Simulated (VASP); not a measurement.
# A VASP study of KCeS2 (PBEsol + U): structure first, properties next

What structure and properties does PBEsol + U give KCeS2, and how near are they to the measured ones? The steps: magnetic order: ferromagnetic, magnetic order: antiferromagnetic, q = (0, 0, 1/2), magnetic order: antiferromagnetic, q = (1/2, 1/2, 1/2), magnetic order: antiferromagnetic, q = (1/2, 1/2, 0), relaxing cell and atoms (PBEsol + U), second relaxation, single point with fields (PBEsol + U), band structure (PBEsol + U), total and projected DOS (PBEsol + U), zone-centre phonons (PBEsol + U), volume scan with PBEsol + U and fit for PBEsol + U. The start is a computed cell from the Materials Project.

Calculated with VASP 6.6.1; PBEsol, DFT+U (Ce f 6 eV), spin-polarised from a ferromagnetic start (one magnetic atom a cell); plane waves and PAW (K_sv, Ce, S), in the first sound run; inputs show where later runs differ.

The experiments to compare with:

For KCeS2, alpha-NaFeO2 type delafossite (small isolated crystal from carbonate melt sulfidation, 100 K), “Long-range magnetic order in the tilde S=1/2 triangular lattice antiferromagnet KCeS2” (2020, arxiv:2005.06300) gives, by single-crystal X-ray diffraction: lattice constant a (a, hexagonal setting) 4.2225 ± 0.0002 Å; lattice constant c (c, hexagonal setting) 21.806 ± 0.001 Å.

Report form: the programs' logs are mostly left out.

## Step 1: Set-up

The structure is trigonal, space group R-3m (No. 166). Conventional cell: a = 4.236 Å, b = 4.236 Å, c = 21.975 Å, α = 90.00°, β = 90.00°, γ = 120.00°. K has 6 S at 3.25 Å nearest. Nearest to Ce lie 6 S at 2.88 Å. S has 3 Ce at 2.88 Å and 3 K at 3.25 Å nearest. Farther neighbours and most contacts between anions are not listed.

Coordinates:

```xyz
4
Lattice="2.1179 1.2228 7.3251 -2.1179 1.2228 7.3251 0.0000 -2.4456 7.3251" Properties=species:S:1:pos:R:3 pbc="T T T"
K     0.0000    0.0000   10.9876
Ce    0.0000    0.0000    0.0000
S     0.0000    0.0000    5.7989
S     0.0000    0.0000   16.1764
```

## Step 2: Magnetic order: ferromagnetic

The properties of a magnet depend on its order, so a few collinear patterns are compared first on the cell as listed, beginning with all moments parallel. PBEsol restores the gradient expansion of exchange and is tuned for the cells of solids. A Hubbard U penalises fractional filling of the localised shell, which semilocal functionals favour.

INCAR

```
SYSTEM = KCeS2
PREC = Accurate
ENCUT = 400
EDIFF = 1E-06
NELM = 150
ISMEAR = 0
SIGMA = 0.05
LREAL = .FALSE.
ALGO = Normal
GGA = PS
NBANDS = 25
ISPIN = 2
MAGMOM = 0 1 0 0
LDAU = .TRUE.
LDAUTYPE = 2
LDAUL = -1 3 -1
LDAUU = 0 6 0
LDAUJ = 0 0 0
LDAUPRINT = 1
LASPH = .TRUE.
LMAXMIX = 6
AMIX = 0.2
BMIX = 1E-04
AMIX_MAG = 0.8
BMIX_MAG = 1E-04
LORBIT = 11
LWAVE = .FALSE.
LCHARG = .FALSE.
KPAR = 8
ISIF = 2
```

POSCAR

```
KCeS2
1.0
    2.1179186841      1.2227809224      7.3250765712
   -2.1179186841      1.2227809224      7.3250765712
    0.0000000000     -2.4455618448      7.3250765712
K Ce S
1 1 2
Direct
    0.5000000000      0.5000000000      0.5000000000
    0.0000000000      0.0000000000      0.0000000000
    0.2638819200      0.2638819200      0.2638819200
    0.7361180800      0.7361180800      0.7361180800
```

KPOINTS

```
Automatic mesh
0
Gamma
6 6 6
0 0 0
```

Potentials, in the order of the species: K_sv, Ce and S (PBE family, release 64).

On the command line:

```sh
$ mpirun -np 8 vasp_std
```

The job ended after 2 min (8 MPI ranks of Intel Xeon Platinum 8259CL at 2.50GHz (Skylake/Cascade Lake), shared host; peak memory 4.3 GiB).

The gap is read on the k-mesh alone, so it is an upper bound where the band edges lie off the mesh. Direct gaps are counted within one spin. DFT+U on an f shell has many metastable occupations, and no search among them was made. The valence top and the conduction bottom belong to opposite spins. The PAW data sets were made with PBE, which is usual practice but a small mismatch for other functionals.

Numbers from this step:

```
SCF cycles                                        : 25
electrons                                         : 33
bands                                             : 25
irreducible k-points                              : 32
symmetry operations                               : 12
free energy (TOTEN)                               : -22.88 eV
Fermi energy                                      : 2.490 eV
pressure                                          : -0.8121 GPa
moment of the cell, from the last line of the log : 1 μB
metallic                                          : no
valence top at k                                  : 0, 0, 0
conduction bottom at k                            : 0.5, 0.5, 0
least direct gap on the k-mesh, within one spin   : 2.642 eV
gap on the k-mesh                                 : 2.288 eV
```

Spin moment in the PAW sphere by atom:

| atom | spin moment in the PAW sphere (μB) |
| --- | --- |
| K1 | 0.000 |
| Ce2 | 0.992 |
| S3 | -0.009 |
| S4 | -0.009 |

The run ends ferromagnetic with a largest moment of 0.99 μB, and the mesh shows a gap of 2.29 eV.

## Step 3: Magnetic order: antiferromagnetic, q = (0, 0, 1/2)

This step: PBEsol, DFT+U (Ce f 6 eV), spin-polarised from an antiferromagnetic start; plane waves and PAW (K_sv, Ce, S) (VASP 6.6.1).

System of this step: KCeS2. The structure is trigonal, space group R-3m (No. 166). Conventional cell: a = 4.236 Å, b = 4.236 Å, c = 21.975 Å, α = 90.00°, β = 90.00°, γ = 120.00°. Nearest to K lie 6 S at 3.25 Å. Nearest to Ce lie 6 S at 2.88 Å. Nearest to S lie 3 Ce at 2.88 Å and 3 K at 3.25 Å. Farther neighbours and most contacts between anions are not listed.

Next, a pattern with opposite moments, which needs a doubled cell; q is given in the reciprocal vectors of the primitive cell.

Edit INCAR of step 2 so:

```diff
@@ -10,5 +10,5 @@
 GGA = PS
-NBANDS = 25
+NBANDS = 45
 ISPIN = 2
-MAGMOM = 0 1 0 0
+MAGMOM = 0 0 1 -1 0 0 0 0
 LDAU = .TRUE.
```

POSCAR

```
KCeS2
1.0
    2.1179186841      1.2227809224      7.3250765712
   -2.1179186841      1.2227809224      7.3250765712
    0.0000000000     -4.8911236896     14.6501531424
K Ce S
2 2 4
Direct
    0.5000000000      0.5000000000      0.2500000000
    0.5000000000      0.5000000000      0.7500000000
    0.0000000000      0.0000000000      0.0000000000
    0.0000000000      0.0000000000      0.5000000000
    0.2638819200      0.2638819200      0.1319409600
    0.2638819200      0.2638819200      0.6319409600
    0.7361180800      0.7361180800      0.3680590400
    0.7361180800      0.7361180800      0.8680590400
```

KPOINTS

```
Automatic mesh
0
Gamma
6 6 3
0 0 0
```

On the command line:

```sh
$ mpirun -np 8 vasp_std
```

Wall time 16 min (8 MPI ranks); peak memory 8.6 GiB.

The run was stopped at its time limit, by a STOPCAR file.

At the end rms(c) stands at 3e-02, with no steady fall over the second half of the cycles shown.

More ranks or a longer limit would be the way on.

## Step 4: Magnetic order: antiferromagnetic, q = (1/2, 1/2, 1/2)

INCAR is that of step 3.

POSCAR

```
KCeS2
1.0
    4.2358373682      2.4455618448     14.6501531424
    0.0000000000      2.4455618448     14.6501531424
    2.1179186841     -1.2227809224     14.6501531424
K Ce S
2 2 4
Direct
    0.7500000000      0.5000000000      0.5000000000
    0.2500000000      0.5000000000      0.5000000000
    0.0000000000      0.0000000000      0.0000000000
    0.5000000000      0.0000000000      0.0000000000
    0.8680590400      0.2638819200      0.2638819200
    0.3680590400      0.2638819200      0.2638819200
    0.6319409600      0.7361180800      0.7361180800
    0.1319409600      0.7361180800      0.7361180800
```

KPOINTS

```
Automatic mesh
0
Gamma
6 6 6
0 0 0
```

On the command line:

```sh
$ mpirun -np 8 vasp_std
```

Wall time 17 min (8 MPI ranks).

The run was cut off at its time limit.

More ranks or a longer limit would be the way on.

## Step 5: Magnetic order: antiferromagnetic, q = (1/2, 1/2, 0)

INCAR is that of step 4.

POSCAR

```
KCeS2
1.0
    4.2358373682      2.4455618448     14.6501531424
    0.0000000000      2.4455618448     14.6501531424
    0.0000000000     -2.4455618448      7.3250765712
K Ce S
2 2 4
Direct
    0.0000000000      0.5000000000      0.5000000000
    0.5000000000      0.5000000000      0.5000000000
    0.0000000000      0.0000000000      0.0000000000
    0.5000000000      0.0000000000      0.0000000000
    0.0000000000      0.2638819200      0.2638819200
    0.5000000000      0.2638819200      0.2638819200
    0.0000000000      0.7361180800      0.7361180800
    0.5000000000      0.7361180800      0.7361180800
```

KPOINTS is that of step 4.

On the command line:

```sh
$ mpirun -np 8 vasp_std
```

Run time: 17 min. Hardware: 8 MPI ranks.

The run was stopped at its time limit, by a STOPCAR file.

More ranks or a longer limit would be the way on.

## Step 6: Relaxing cell and atoms (PBEsol + U)

This step: PBEsol, DFT+U (Ce f 6 eV), spin-polarised from a ferromagnetic start (one magnetic atom a cell); plane waves and PAW (K_sv, Ce, S) (VASP 6.6.1).

System of this step: KCeS2. The structure is trigonal, space group R-3m (No. 166). Conventional cell: a = 4.236 Å, b = 4.236 Å, c = 21.975 Å, α = 90.00°, β = 90.00°, γ = 120.00°. Nearest to K lie 6 S at 3.25 Å. Ce has 6 S at 2.88 Å nearest. Nearest to S lie 3 Ce at 2.88 Å and 3 K at 3.25 Å. Farther neighbours and most contacts between anions are not listed.

Properties are meant for the cell that this level of theory prefers, so cell and atoms are relaxed first (ISIF = 3) until forces and stress are small; EDIFFG sets the threshold.

Edit INCAR of step 5 so:

```diff
@@ -10,5 +10,5 @@
 GGA = PS
-NBANDS = 45
+NBANDS = 25
 ISPIN = 2
-MAGMOM = 0 0 1 -1 0 0 0 0
+MAGMOM = 0 1 0 0
 LDAU = .TRUE.
@@ -29,2 +29,5 @@
 KPAR = 8
-ISIF = 2
+IBRION = 2
+NSW = 60
+ISIF = 3
+EDIFFG = -0.01
```

POSCAR

```
KCeS2
1.0
    2.1179186841      1.2227809224      7.3250765712
   -2.1179186841      1.2227809224      7.3250765712
    0.0000000000     -2.4455618448      7.3250765712
K Ce S
1 1 2
Direct
    0.5000000000      0.5000000000      0.5000000000
    0.0000000000      0.0000000000      0.0000000000
    0.2638819200      0.2638819200      0.2638819200
    0.7361180800      0.7361180800      0.7361180800
```

KPOINTS

```
Automatic mesh
0
Gamma
7 7 7
0 0 0
```

On the command line:

```sh
$ mpirun -np 8 vasp_std
```

It took 16 min on 8 MPI ranks; peak memory 4.7 GiB.

The cell holds one magnetic atom, so no antiferromagnetic order fits into it. Experiment finds antiferromagnetic order in this phase (below 0.38 K, arxiv:2005.06300), so this ferromagnetic run describes another state. The run keeps the 12 symmetry operations of its start, so it cannot find a distortion of lower symmetry.

The steps of the relaxation:

| step | energy less that of the first step (eV) | largest force (eV/Å) | pressure (GPa) | volume (Å³) |
| --- | --- | --- | --- | --- |
| 1 | 0.0000 | 0.0185 | -0.81 | 113.82 |
| 2 | -0.0043 | 0.1287 | 0.26 | 111.45 |
| 3 | -0.0048 | 0.1032 | 0.01 | 111.99 |
| 4 | -0.0056 | 0.0772 | 0.00 | 111.82 |
| 5 | -0.0068 | 0.0004 | 0.01 | 111.32 |

| conventional cell, symmetrised | before | after | change |
| --- | --- | --- | --- |
| a (Å) | 4.236 | 4.208 | -0.7 % |
| b (Å) | 4.236 | 4.208 | -0.7 % |
| c (Å) | 21.975 | 21.775 | -0.9 % |
| volume (Å³/atom) | 28.46 | 27.83 | -2.2 % |

The atoms that moved most (Å, as changes of fractional coordinates times the final cell):

| atom | dx | dy | dz | length |
| --- | --- | --- | --- | --- |
| S4 | 0.000 | 0.000 | 0.020 | 0.020 |
| S3 | 0.000 | 0.000 | -0.020 | 0.020 |

Final coordinates:

```xyz
4
Lattice="2.1041 1.2148 7.2583 -2.1041 1.2148 7.2583 0.0000 -2.4296 7.2583" Properties=species:S:1:pos:R:3 pbc="T T T"
K     0.0000    0.0000   10.8875
Ce    0.0000    0.0000    0.0000
S     0.0000    0.0000    5.7261
S     0.0000    0.0000   16.0489
```

This step gave:

| Quantity | Value |
| --- | --- |
| irreducible k-points | 44 |
| Fermi energy | 2.533 eV |
| pressure | 0.009739 GPa |
| conduction bottom at k | -0.4286, -0.4286, 0.1429 |
| least direct gap on the k-mesh, within one spin | 2.647 eV |
| SCF cycles over all ionic steps | 63 |
| gap on the k-mesh | 2.291 eV |

It ends with forces under 0.001 eV/Å and a pressure of 0.01 GPa.

## Step 7: Second relaxation

A relaxation keeps the plane waves of the cell it began with, so it is repeated from the new cell, on a basis made for it.

INCAR is that of step 6.

POSCAR

```
KCeS2
1.0
    2.1041055605      1.2148059118      7.2583261421
   -2.1041055605      1.2148059118      7.2583261421
    0.0000000000     -2.4296118235      7.2583261421
K Ce S
1 1 2
Direct
    0.5000000000      0.5000000000      0.5000000000
    0.0000000000      0.0000000000      0.0000000000
    0.2629669045      0.2629669045      0.2629669045
    0.7370330955      0.7370330955      0.7370330955
```

KPOINTS is that of step 6.

On the command line:

```sh
$ mpirun -np 8 vasp_std
```

The job ended after 6.1 min (8 MPI ranks; peak memory 4.5 GiB; 32 min of CPU time).

Little changed from the start: no atom moved by 0.005 Å and no cell edge by 0.1 %.

This step gave:

| Property | Result |
| --- | --- |
| Fermi energy | 2.554 eV |
| pressure | 0.01640 GPa |
| SCF cycles over all ionic steps | 25 |

It ends with forces under 0.001 eV/Å and a pressure of 0.02 GPa. The volume moved by under 0.01 %: the run met its threshold at the first step.

## Step 8: Single point with fields (PBEsol + U)

A single point on the relaxed cell gives a clean self-consistent state, with density, ELF and potential written out.

Edit INCAR of step 7 so:

```diff
@@ -27,7 +27,5 @@
 LWAVE = .FALSE.
-LCHARG = .FALSE.
-KPAR = 8
-IBRION = 2
-NSW = 60
-ISIF = 3
-EDIFFG = -0.01
+LCHARG = .TRUE.
+ISIF = 2
+LELF = .TRUE.
+LVHAR = .TRUE.
```

POSCAR is that of step 7.

KPOINTS is that of step 7.

On the command line:

```sh
$ mpirun -np 8 vasp_std
```

Run time: 7.1 min. Hardware: 8 MPI ranks; peak memory 1.7 GiB; 37 min of CPU time.

With spin, VASP writes an ELF for each channel.

Numbers from this step:

```yaml
scf_cycles: 24
bands: 32
fermi_energy: 2.556 eV
pressure: 0.01645 GPa
```

Valence electrons inside each PAW sphere by angular momentum. Sphere charges, by row:

| atom | s (e) | p (e) | d (e) | f (e) | tot (e) |
| --- | --- | --- | --- | --- | --- |
| K1 | 1.959 | 5.568 | 0.034 | 0 | 7.561 |
| Ce2 | 2.013 | 5.735 | 0.664 | 1.086 | 9.497 |
| S3 | 1.319 | 2.423 | 0 | 0 | 3.743 |
| S4 | 1.319 | 2.423 | 0 | 0 | 3.743 |

Spin density in the ac plane of the conventional cell at fractional y = 0.000, with atoms of K and Ce and S within 0.2 Å of it.

Ten even steps from '_' (-0.03 × 1e-1 e/Å³) to '@' (8.25 × 1e-1 e/Å³), each cell a mean:
```
%%--____________________..++
____________________________
____________________________
____________________________
____________________________
____________________________
____________________________
____________________________
____________________________
____________________________
____________________________
____________________________
____________________________
____________________________
____________________________
____________________________
____________________________
____________________________
____________________________
____________________________
____________________________
____________________________
____________________________
@@==..__________________::##
```
Columns run along a (4.2 Å), rows up along c (21.8 Å), edges of the conventional cell, whose origin can differ from the input's. Atoms in or near the plane, at fractional coordinates: K at (0.00, 0.50), Ce at (0.00, 0.00), S at (0.00, 0.26), S at (0.00, 0.74).

Electrostatic potential energy in the ac plane of the conventional cell at fractional y = 0.000, with atoms of K and Ce and S within 0.2 Å of it. With pseudopotentials it is smooth inside the atoms' cores, unlike the true potential.

Values in eV, 24 rows by 14 columns, each cell a mean:
```
-50 -45 -30 -13  -3   1   3   4   3   0  -6 -20 -38 -49
 -4  -3   0   2   3   3   3   3   3   3   2   1  -1  -3
  4   4   4   4   4   4   3   3   4   4   4   4   4   4
  4   4   4   3   3   2   1   1   1   2   3   4   4   4
  4   4   4   4   3   2   1   1   2   2   3   4   4   4
-36 -28 -10   1   4   4   4   4   4   4   3  -2 -19 -33
-59 -54 -26  -3   2   3   2   2   2   3   1 -10 -42 -58
 -2   0   2   1   0  -2  -4  -5  -4  -1   1   2   1  -1
  4   4   4   2   1  -1  -3  -4  -2  -1   1   3   4   4
  4   4   4   4   4   3   2   1   2   3   4   4   4   4
  0   0   2   3   4   4   4   4   4   4   3   2   1   0
-16 -13  -8  -3   1   3   4   4   4   2  -1  -6 -11 -15
-13 -11  -7  -2   1   3   4   4   4   3   0  -4  -9 -12
  1   2   3   4   4   4   4   4   4   4   4   3   2   2
  5   5   4   4   3   2   1   1   1   3   4   4   4   5
  4   4   3   2   0  -2  -4  -5  -3  -1   1   3   4   4
-11  -6   0   1   0  -1  -3  -4  -3  -1   1   1  -2  -9
-62 -60 -31  -3   2   3   3   3   3   3   1 -12 -48 -62
-24 -17  -4   2   4   4   4   4   4   4   3   0  -9 -21
  4   4   4   3   3   2   1   0   1   2   3   4   4   4
  4   4   4   3   3   2   1   1   2   2   3   4   4   4
  4   4   4   4   4   4   3   3   4   4   4   4   4   4
 -9  -7  -3   0   2   3   3   3   3   3   1  -1  -5  -8
-57 -53 -37 -16  -4   1   3   4   2  -1  -8 -25 -46 -56
```
Columns run along a (4.2 Å; values clipped at the 3rd and 97th percentile), rows up along c (21.8 Å), edges of the conventional cell, whose origin can differ from the input's. Atoms in or near the plane, at fractional coordinates: K at (0.00, 0.50), Ce at (0.00, 0.00), S at (0.00, 0.26), S at (0.00, 0.74).

ELF of up spins in the ac plane of the conventional cell at fractional y = 0.000, with atoms of K and Ce and S within 0.2 Å of it. It is the smooth field of the valence electrons, not physical close to the nuclei.

Ten even steps from '_' (0.02) to '@' (0.85), each cell a mean:
```
##%%%%++..::--==--..--**%%%%
--::..::==##%%%%%%**--....--
______..--========--::..____
____________......__________
**++--..____......____::==**
%%@@@@%%**::____..==##@@@@@@
++%%@@@@##--____..++%%@@@@##
%%##**--....::--::..::==##%%
....____....::--::....____..
____..--++**######**==::____
--::....::++**##**--....::--
##%%%%**..__________--##@@##
##%%%%==..__....____::**%%%%
....__..--**##%%##++::......
____..::==********++--..____
::::..____..::--::..____..::
%%%%##++::..::::....--**%%%%
++%%@@@@##--____..++%%@@@@**
@@@@@@%%++::______--**%%@@@@
++==::______::::..____..--==
____________....____________
______::==++++++++++--..____
++--::::==**%%%%##++::..::==
**%%@@**....::--::..--##@@##
```
Columns run along a (4.2 Å), rows up along c (21.8 Å), edges of the conventional cell, whose origin can differ from the input's. Atoms in or near the plane, at fractional coordinates: K at (0.00, 0.50), Ce at (0.00, 0.00), S at (0.00, 0.26), S at (0.00, 0.74).

In this run the pressure is 0.02 GPa, small enough to go on.

(Part 1 of 3 ends here.)

[Lines on the potential files, build, host, timing and source positions are cut from VASP's logs without a mark.]

[Logs are printed without paths, hosts, clocks, repeated set-up lines and the standing remarks that a program may print on its own settings, such as how far it seeks lower states.]

[Hosts, paths, dates, database ids (printed as entryN), source tags and the programs' standing remarks are cut or masked in the printed files.]

[A measured line is paired with the nearest computed mode of its activity, which favours agreement.]

[In band tables of VASP the shares of atoms and orbitals are scaled to a sum of 1 inside the atoms' spheres.]
